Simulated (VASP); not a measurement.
Here is a VASP 6.6.1 calculation.

POSCAR

```
CaC2
1.0
   -1.7831471085      2.2991968454      3.0265200030
    1.7831471085     -2.2991968454      3.0265200030
    1.7831471085      2.2991968454     -3.0265200030
Ca C
1 2
Direct
    0.0000000000      0.0000000000      0.0000000000
    0.3712390700      0.5000000000      0.8712390700
    0.6287609300      0.5000000000      0.1287609300
```

The input INCAR.step1:

```
  PREC = Accurate
  ENCUT = 520
  ISMEAR = 0
  SIGMA = 0.05
  LREAL = F
  LASPH = T
  NELM = 80
  NBANDS = 16
  GGA = PE
  ALGO = Normal
  EDIFF = 1E-4
  LWAVE = T
  LCHARG = F
```

Contents of INCAR.step2:

```
  PREC = Accurate
  ENCUT = 520
  EDIFF = 1E-6
  ISMEAR = 0
  SIGMA = 0.05
  LREAL = F
  LASPH = T
  NELM = 80
  ALGO = Normal
  ISIF = 2
  LWAVE = F
  LCHARG = F
  METAGGA = R2SCAN
  LMIXTAU = T
  NBANDS = 16
  ISTART = 1
```

KPOINTS

```
regular mesh
0
Gamma
  8 8 8
```

Potentials or basis: VASP PAW PBE potentials, release 64 (Ca_sv, C).

The run is started by

```bash
$ cat potpaw_PBE.64/Ca_sv/POTCAR potpaw_PBE.64/C/POTCAR > POTCAR
$ cp INCAR.step1 INCAR
$ mpirun -np 1 vasp_std > vasp.out
$ cp INCAR.step2 INCAR
$ mpirun -np 1 vasp_std > vasp.out
```

Problem. Predict the band gap on the k mesh.

Solution. 3.14 eV (least direct gap 3.74 eV).

Problem. Estimate the largest force.

Solution. 5.931 eV/Å.

Problem. What does it give for the pressure?

Solution. 11.5 GPa.

Forces in eV/Å, atoms in the order of the input:
```
Ca   0.000  0.000  0.000
C    0.000 -5.931  0.000
C    0.000  5.931  0.000
```

Caveat: the stress differs along the axes, from -7 to 33 GPa; the PAW data sets were made with another functional, which shifts forces and pressure a little. A k mesh can miss the band edges.

Run time: the r2SCAN single point behind this (3 atoms in its input) took 3.1 min on one MPI rank of AMD EPYC 9R45 (Zen 5). The host was shared with other jobs, which can slow a run.
